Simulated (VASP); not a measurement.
# YSi2Ru2 (I4/mmm) in VASP: relaxation of the atoms with PBEsol+D3(BJ)

Aim: the relaxation of the atoms of YSi2Ru2 with PBEsol+D3(BJ).

Everything below comes from runs of VASP 6.6.1. Logs are shortened: lines on timing, memory, paths and dates and some standing lists are left out, and cuts for length are marked.

### Step 1. The cell of the first run

The structure is tetragonal, space group I4/mmm (No. 139). The conventional cell has a = 4.156 Å, b = 4.156 Å, c = 9.537 Å, α = 90.00°, β = 90.00°, γ = 90.00°. Y (site symmetry 4/mmm) has 8 Ru at 3.16 Å and 10 Si at 3.17 to 3.58 Å and 4 Y at 4.16 Å within 4.2 Å. Within 3.2 Å of Si (site symmetry 4mm) lie 1 Si at 2.38 Å and 4 Ru at 2.40 Å and 4 Y at 3.17 Å. Ru (site symmetry -4m2) has 4 Si at 2.40 Å and 4 Ru at 2.94 Å and 4 Y at 3.16 Å within 3.2 Å.

### Step 2. Relaxation of the atoms, PBEsol+D3(BJ)

Input file INCAR:

```
PREC = Accurate
ENCUT = 520
EDIFF = 1E-6
ISMEAR = 1
SIGMA = 0.15
LREAL = F
LASPH = T
NELM = 100
ALGO = Normal
ISIF = 2
LWAVE = F
LCHARG = F
GGA = PS
IVDW = 12
IBRION = 2
NSW = 80
EDIFFG = -0.005
KPAR = 2
```

Input file KPOINTS:

```
regular mesh
0
Gamma
  9 9 9
```

Input file POSCAR:

```
YSi2Ru2
1.0
   -2.0778500000      2.0778500000      4.7685500000
    2.0778500000     -2.0778500000      4.7685500000
    2.0778500000      2.0778500000     -4.7685500000
Y Si Ru
1 2 2
Direct
    0.0000000000      0.0000000000      0.0000000000
    0.3750000000      0.3750000000      0.0000000000
    0.6250000000      0.6250000000      0.0000000000
    0.7500000000      0.2500000000      0.5000000000
    0.2500000000      0.7500000000      0.5000000000
```

Potentials or basis: VASP PAW PBE potentials, release 64 (Y_sv, Si, Ru_pv).

Run with:

```sh
$ cat potpaw_PBE.64/Y_sv/POTCAR potpaw_PBE.64/Si/POTCAR potpaw_PBE.64/Ru_pv/POTCAR > POTCAR
$ mpirun -np 2 vasp_std > vasp.out
```

OUTCAR:

```text
PREC = Accurate
   ENCUT = 520
   EDIFF = 1E-6
   ISMEAR = 1
   LREAL = F
   LASPH = T
   NELM = 100
   ISIF = 2
   GGA = PS
   IVDW = 12
   IBRION = 2
   NSW = 80
   EDIFFG = -0.005
 IVDW          = 12

 ion  position               nearest neighbor table
   1  0.000  0.000  0.000-   4 3.16   5 3.16   4 3.16   5 3.16   4 3.16   5 3.16   4 3.16   5 3.16
                             3 3.17   3 3.17   2 3.17   2 3.17   3 3.17   2 3.17   3 3.17   2 3.17
   2  0.375  0.375  0.000-   3 2.38   4 2.40   5 2.40   5 2.40   4 2.40   1 3.17   1 3.17   1 3.17
                             1 3.17   1 3.58
   3  0.625  0.625  0.000-   2 2.38   4 2.40   5 2.40   4 2.40   5 2.40   1 3.17   1 3.17   1 3.17
                             1 3.17   1 3.58
   4  0.750  0.250  0.500-   2 2.40   3 2.40   2 2.40   3 2.40   5 2.94   5 2.94   5 2.94   5 2.94
                             1 3.16   1 3.16   1 3.16   1 3.16
   5  0.250  0.750  0.500-   2 2.40   3 2.40   2 2.40   3 2.40   4 2.94   4 2.94   4 2.94   4 2.94
                             1 3.16   1 3.16   1 3.16   1 3.16

  LATTYP: Found a body centered tetragonal cell.
 ALAT       =     4.1557000000
 C/A-ratio  =     2.2949442934

  Lattice vectors:

 A1 = (  -2.0778500000,   2.0778500000,   4.7685500000)
 A2 = (   2.0778500000,  -2.0778500000,   4.7685500000)
 A3 = (   2.0778500000,   2.0778500000,  -4.7685500000)

Analysis of symmetry for initial positions (statically):
=====================================================================
 Subroutine PRICEL returns:
 Original cell was already a primitive cell.

 Routine SETGRP: Setting up the symmetry group for a
 body centered tetragonal supercell.

 Subroutine GETGRP returns: Found 16 space group operations
 (whereof 16 operations were pure point group operations)
 out of a pool of 16 trial point group operations.

The static configuration has the point symmetry D_4h.

Analysis of symmetry for dynamics (positions and initial velocities):
=====================================================================
 Subroutine PRICEL returns:
 Original cell was already a primitive cell.

 Routine SETGRP: Setting up the symmetry group for a
 body centered tetragonal supercell.

 Subroutine GETGRP returns: Found 16 space group operations
 (whereof 16 operations were pure point group operations)
 out of a pool of 16 trial point group operations.

The dynamic configuration has the point symmetry D_4h.

 Subroutine INISYM returns: Found 16 space group operations
 (whereof 16 operations are pure point group operations),
 and found     1 'primitive' translations

----------------------------------------------------------------------------------------

                                     Primitive cell

  volume of cell :      82.3521

  direct lattice vectors                    reciprocal lattice vectors
    -2.077850000  2.077850000  4.768550000     0.000000000  0.240633347  0.104853677
     2.077850000 -2.077850000  4.768550000     0.240633347  0.000000000  0.104853677
     2.077850000  2.077850000 -4.768550000     0.240633347  0.240633347  0.000000000

  length of vectors
     5.601248999  5.601248999  5.601248999     0.262485621  0.262485621  0.340306943

  position of ions in fractional coordinates (direct lattice)
     0.000000000  0.000000000  0.000000000
     0.375000000  0.375000000  0.000000000
     0.625000000  0.625000000  0.000000000
     0.750000000  0.250000000  0.500000000
     0.250000000  0.750000000  0.500000000

  ion indices of the primitive-cell ions
   primitive index   ion index
                 1           1
                 2           2
                 3           3
                 4           4
                 5           5

----------------------------------------------------------------------------------------

 KPOINTS: regular mesh

Automatic generation of k-mesh.
 Grid dimensions read from file:
 generate k-points for:    9    9    9

 Generating k-lattice:

  Cartesian coordinates                     Fractional coordinates (reciprocal lattice)
     0.000000000  0.026737039  0.011650409     0.111111111  0.000000000  0.000000000
     0.026737039  0.000000000  0.011650409     0.000000000  0.111111111  0.000000000
     0.026737039  0.026737039  0.000000000     0.000000000  0.000000000  0.111111111

  Length of vectors
     0.029165069  0.029165069  0.037811883

  Shift w.r.t. Gamma in fractional coordinates (k-lattice)
     0.000000000  0.000000000  0.000000000

 Subroutine IBZKPT returns following result:
 ===========================================

 Found     75 irreducible k-points:

 Following reciprocal coordinates:
            Coordinates               Weight
  0.000000  0.000000  0.000000      1.000000
  0.111111 -0.000000  0.000000      8.000000
  0.222222 -0.000000  0.000000      8.000000
  0.333333 -0.000000  0.000000      8.000000
  0.444444 -0.000000  0.000000      8.000000
  0.111111  0.111111  0.000000      8.000000
[... 16 lines left out ...]
 -0.333333  0.333333  0.000000      4.000000
  0.444444  0.444444  0.000000      8.000000
 [... further k-points ...]
   k-points           NKPTS =     75   k-points in BZ     NKDIM =     75   number of bands    NBANDS=     28
   number of dos      NEDOS =    301   number of ions     NIONS =      5
   total plane-waves  NPLWV =  74088
   dimension x,y,z NGX =    42 NGY =   42 NGZ =   42
   dimension x,y,z NGXF=    84 NGYF=   84 NGZF=   84
   ions per type =               1   2   2
   NGX,Y,Z   is equivalent  to a cutoff of  12.47, 12.47, 12.47 a.u.
   NGXF,Y,Z  is equivalent  to a cutoff of  24.93, 24.93, 24.93 a.u.
 SYSTEM =  unknown system
   PREC   = accura    normal or accurate (medium, high low for compatibility)
   ISTART =      0    job   : 0-new  1-cont  2-samecut
   ICHARG =      2    charge: 1-file 2-atom 10-const
   ISPIN  =      1    spin polarized calculation?
   LNONCOLLINEAR =      F non collinear calculations
   LSORBIT =      F    spin-orbit coupling
   LASPH  =      T    aspherical Exc in radial PAW
   ENCUT  =  520.0 eV  38.22 Ry    6.18 a.u.  10.41 10.41 10.41*2*pi/ulx,y,z
   NELM   =    100;   NELMIN=  2; NELMDL= -5     # of ELM steps
   EDIFF  = 0.1E-05   stopping-criterion for ELM
   LREAL  =      F    real-space projection
   EDIFFG = -.5E-02   stopping-criterion for IOM
   NSW    =     80    number of steps for IOM
   IBRION =      2    ionic relax: 0-MD 1-quasi-New 2-CG
   NFREE  =      1    steps in history (QN), initial steepest desc. (CG)
   ISIF   =      2    stress and relaxation
   ISYM   =      2    0-nonsym 1-usesym 2-fastsym
   POTIM  = 0.5000    time-step for ionic-motion
   TEBEG  =    0.0;   TEEND  =   0.0 temperature during run
   PSTRESS=    0.0 pullay stress
   NELECT =      47.0000    total number of electrons
   NUPDOWN=      -1.0000    fix difference up-down
   EMIN   =  10.00;   EMAX   =-10.00  energy-range for DOS
   EFERMI =   0.00;   METHOD = LEGACY
   ISMEAR =     1;   SIGMA  =   0.15  broadening in eV -4-tet -1-fermi 0-gaus
   EFERMI_NEDOS =   21; number of points for ismear=-14 and -15
   IALGO  =     38    algorithm
   IMIX   =      4    mixing-type and parameters
     AMIX     =   0.40;   BMIX     =  1.00
     AMIX_MAG =   1.60;   BMIX_MAG =  1.00
  volume/ion in A,a.u.               =      16.47       111.15
  Fermi-wavevector in a.u.,A,eV,Ry     =   1.357946  2.566146 25.089384  1.844018
  Thomas-Fermi vector in A             =   2.484821
   LORBIT       =      0    0 simple, 1 ext, 2 COOP (PROOUT), +10 PAW based schemes
   GGA     = PS    functional components
   LHFCALC =     F    Hartree Fock is set to
   AEXX    =    0.0000 exact exchange contribution
   IVDW    =    12    specifies the selected vdW correction
   LEPSILON=     F    determine dielectric tensor
   LRPA    =     F    only Hartree local field effects (RPA)
 conjugate gradient relaxation of ions
 non-spin polarized calculation
 Methfessel and Paxton  Order N= 1 SIGMA  =   0.15
  energy-cutoff  :      520.00
  volume of cell :       82.35
 maximum number of plane-waves:      2239
 NGX is ok and might be reduce to    42
   NGX = 21   NGY = 21   NGZ = 21

--------------------------------------- Ionic step        1  -------------------------------------------

 number of electron      47.0000006 magnetization

 Free energy of the ion-electron system (eV)
  ---------------------------------------------------
  ext. energy  EPLUGINS =         0.00000000
  ---------------------------------------------------
  free energy    TOTEN  =       -43.22923322 eV

  energy without entropy =      -43.23204819  energy(sigma->0) =      -43.23017154

------------------------ aborting loop because EDIFF is reached ----------------------------------------

 Edisp (eV)   -2.32891

 E8    (eV) :    -1.5923

  FORCE on cell =-STRESS in cart. coord.  units (eV):
  Direction    XX          YY          ZZ          XY          YZ          ZX
  --------------------------------------------------------------------------------------
  -------------------------------------------------------------------------------------
  Total      -4.91115    -4.91115    -3.41178     0.00000     0.00000    -0.00000
  in kB     -95.54739   -95.54739   -66.37685     0.00000     0.00000    -0.00000
  external pressure =      -85.82 kB  Pullay stress =        0.00 kB

 VOLUME and BASIS-vectors are now :
 -----------------------------------------------------------------------------
  energy-cutoff  :      520.00
  volume of cell :       82.35
      direct lattice vectors                 reciprocal lattice vectors
    -2.077850000  2.077850000  4.768550000     0.000000000  0.240633347  0.104853677
     2.077850000 -2.077850000  4.768550000     0.240633347  0.000000000  0.104853677
     2.077850000  2.077850000 -4.768550000     0.240633347  0.240633347  0.000000000
[... 44 lines left out ...]
 POSITION                                       TOTAL-FORCE (eV/Angst)
 -----------------------------------------------------------------------------------
      0.00000      0.00000      9.53710        -0.000000     -0.000000      0.000000
      2.07785      2.07785     -1.24853         0.000000      0.000000     -0.168988
      2.07785      2.07785      1.24853        -0.000000     -0.000000      0.168988
     -0.00000      2.07785      2.38428        -0.000000     -0.000000      0.000000
      2.07785     -0.00000      2.38428        -0.000000     -0.000000     -0.000000
 -----------------------------------------------------------------------------------
    total drift:                               -0.000000      0.000000      0.000000

  FREE ENERGIE OF THE ION-ELECTRON SYSTEM (eV)
  ---------------------------------------------------
  free  energy   TOTEN  =       -45.6318958057 eV

  energy  without entropy=      -45.6357698694  energy(sigma->0) =      -45.63318716

--------------------------------------- Ionic step        3  -------------------------------------------

 number of electron      47.0000007 magnetization

 Free energy of the ion-electron system (eV)
  ---------------------------------------------------
  ext. energy  EPLUGINS =         0.00000000
  ---------------------------------------------------
  free energy    TOTEN  =       -43.30550899 eV

  energy without entropy =      -43.30926828  energy(sigma->0) =      -43.30676209

 E-fermi :   8.4020     XC(G=0): -11.9136

 val. band max:        8.3983290304   @ k =  -0.1111   0.1111   0.0000
 cond. band min:       8.4154282696   @ k =  -0.4444   0.2222   0.1111
 fundamental gap:      0.0170992393
 Fermi energy:         8.4020094240

 k-point     1 :       0.0000    0.0000    0.0000
  band No.  band energies     occupation
      1     -33.7991      2.00000
      2     -33.7991      2.00000
      3     -33.7921      2.00000
      4     -33.5773      2.00000
      5     -33.5773      2.00000
      6     -33.5742      2.00000
[... 20 lines left out ...]
     27      11.4707      0.00000
[... 691 lines left out ...]
      6     -33.5456      2.00000
[... 20 lines left out ...]
     27      10.4585     -0.00000
     28      12.1609      0.00000

 [... further k-points ...]

------------------------ aborting loop because EDIFF is reached ----------------------------------------

 Edisp (eV)   -2.32815

 E8    (eV) :    -1.5917

  FORCE on cell =-STRESS in cart. coord.  units (eV):
  Direction    XX          YY          ZZ          XY          YZ          ZX
  --------------------------------------------------------------------------------------
  -------------------------------------------------------------------------------------
  Total      -3.45173    -3.45173    -3.36856     0.00000     0.00000     0.00000
  in kB     -67.15412   -67.15412   -65.53610     0.00000     0.00000     0.00000
  external pressure =      -66.61 kB  Pullay stress =        0.00 kB

 VOLUME and BASIS-vectors are now :
 -----------------------------------------------------------------------------
  energy-cutoff  :      520.00
  volume of cell :       82.35
      direct lattice vectors                 reciprocal lattice vectors
    -2.077850000  2.077850000  4.768550000     0.000000000  0.240633347  0.104853677
     2.077850000 -2.077850000  4.768550000     0.240633347  0.000000000  0.104853677
     2.077850000  2.077850000 -4.768550000     0.240633347  0.240633347  0.000000000

 POSITION                                       TOTAL-FORCE (eV/Angst)
 -----------------------------------------------------------------------------------
      0.00000      0.00000     -0.00000         0.000000      0.000000     -0.000000
      0.00000      0.00000      3.50936        -0.000000     -0.000000      0.003701
      0.00000      0.00000      6.02774        -0.000000     -0.000000     -0.003701
     -0.00000      2.07785      2.38428         0.000000      0.000000     -0.000000
      2.07785     -0.00000      2.38428         0.000000      0.000000      0.000000
 -----------------------------------------------------------------------------------
    total drift:                               -0.000000     -0.000000      0.000000

  FREE ENERGIE OF THE ION-ELECTRON SYSTEM (eV)
  ---------------------------------------------------
  free  energy   TOTEN  =       -45.6336566346 eV

  energy  without entropy=      -45.6374159252  energy(sigma->0) =      -45.63490973

 reached required accuracy - stopping structural energy minimisation
```

Wall time 6.8 min (2 MPI ranks of Intel Xeon Platinum 8259CL at 2.50GHz (Skylake/Cascade Lake), shared host); peak memory 0.41 GiB.

What came out:

* Free energy: -45.6337 eV
* Energy gained by relaxing: 15.1 meV/atom
* Ionic steps: 3
* Pressure after relaxing: -6.7 GPa
* Largest force after relaxing: 0.004 eV/Å
* Band gap on the k mesh: zero (an odd number of electrons rules out a gap without spin polarisation)
* Dispersion energy per atom: -0.466 eV

Forces in eV/Å, atoms in the order of the input:
```
Y    0.000  0.000  0.000
Si   0.000  0.000  0.004
Si   0.000  0.000 -0.004
Ru   0.000  0.000  0.000
Ru   0.000  0.000  0.000
```

Stress tensor (GPa, compression positive):
```
-6.72  0.00  0.00
 0.00 -6.72  0.00
 0.00  0.00 -6.55
```

Step by step:
| step | energy change (eV) | largest force (eV/Å) | pressure (GPa) |
| --- | --- | --- | --- |
| 1 | 0.0000 | 1.1689 | -8.58 |
| 2 | -0.0738 | 0.1690 | -7.02 |
| 3 | -0.0755 | 0.0037 | -6.66 |

Final structure:
```
CELL_PARAMETERS angstrom
-2.07785 2.07785 4.76855
2.07785 -2.07785 4.76855
2.07785 2.07785 -4.76855
ATOMIC_POSITIONS crystal
Y 0.00000 0.00000 0.00000
Si 0.36797 0.36797 0.00000
Si 0.63203 0.63203 0.00000
Ru 0.75000 0.25000 0.50000
Ru 0.25000 0.75000 0.50000
```

Levels at points of the mesh, in eV from the Fermi level:
| k point | band 21 | band 22 | band 23 | band 24 | band 25 | band 26 |
| --- | --- | --- | --- | --- | --- | --- |
| (0.00, 0.00, 0.00) | -0.45 | -0.35 | -0.35 | -0.21 | 0.07 | 1.47 |

Caveat: the PAW data sets were made with another functional, which shifts forces and pressure a little.
